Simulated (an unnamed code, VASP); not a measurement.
# One calculation of Al3Pd, two programs

The input INCAR:

```
SYSTEM = Al3Pd
  ALGO = Normal
  EDIFF = 1E-6
  ENCUT = 520
  GGA = PS
  ISIF = 2
  ISMEAR = 1
  LASPH = .True.
  LCHARG = .False.
  LREAL = .False.
  LWAVE = .False.
  NBANDS = 18
  NELM = 80
  PREC = Accurate
  SIGMA = 0.1
```

KPOINTS

```
k-points
0
Gamma
  4 4 4
  0 0 0
```

Contents of POSCAR:

```
Al3Pd
1.0
    3.9022800000      0.0268200000     -0.0140200000
    0.0268200000      3.9178300000      0.0067400000
   -0.0140200000      0.0067400000      3.9476800000
Al Pd
3 1
Direct
    0.9833800000      0.4810900000      0.4730200000
    0.4706800000      0.9964500000      0.5086200000
    0.5171300000      0.5560800000      0.9528100000
    0.0111900000      0.9991600000      0.0361700000
```

Input for the unnamed code:

```yaml
crystal:
  lattice:
    - [3.90228, 0.02682, -0.01402]
    - [0.02682, 3.91783, 0.00674]
    - [-0.01402, 0.00674, 3.94768]
  atoms:
    - { symbol: Al, position: [0.98338, 0.48109, 0.47302] }
    - { symbol: Al, position: [0.47068, 0.99645, 0.50862] }
    - { symbol: Al, position: [0.51713, 0.55608, 0.95281] }
    - { symbol: Pd, position: [0.01119, 0.99916, 0.03617] }
basis:
  ecutwfc: 540.0
  xc_grid: 2
kpoints:
  mp_grid:
    grid: [4, 4, 4]
hamiltonian:
  xc: pbesol
scf:
  convergence:
    dr2_threshold: 1.0e-09
  occupations:
    method: methfessel_paxton
    width: 0.1
output:
  forces: true
  stress: true
```

The cell comes from a database or a generator and needn't be the stable form of this composition.

Alike in both runs: task single point; functional PBEsol; k mesh 4 × 4 × 4; occupations methfessel-paxton of order 1, width 0.1 eV; no spin polarisation.

|  | VASP | unnamed code |
| --- | --- | --- |
| version | VASP 6.6.1 | unnamed code |
| potentials or method | VASP PAW PBE potentials, release 64 (Al, Pd) | plane waves, PAW |
| plane-wave cutoff (eV) | 520 | 540 |
| valence electrons in the cell | 19 | 27 |

```csv
,VASP,unnamed code,unnamed code less VASP
pressure (GPa),4.0,3.9,-0.08
largest component of the traceless stress (GPa),2.41,2.40,-0.007
rms of the force components (eV/Å),0.636,0.632,-0.0041
```

Atom by atom the forces differ by 0.004 eV/Å (rms over components). The two sets of potentials don't hold the same shells in valence. The unnamed code warned: «stress_scf_threshold_loose».

Caveats: the k mesh is coarse (spacing up to 0.40 Å⁻¹), so the values aren't converged; the PAW data sets were made with another functional, which shifts forces and pressure a little (VASP).
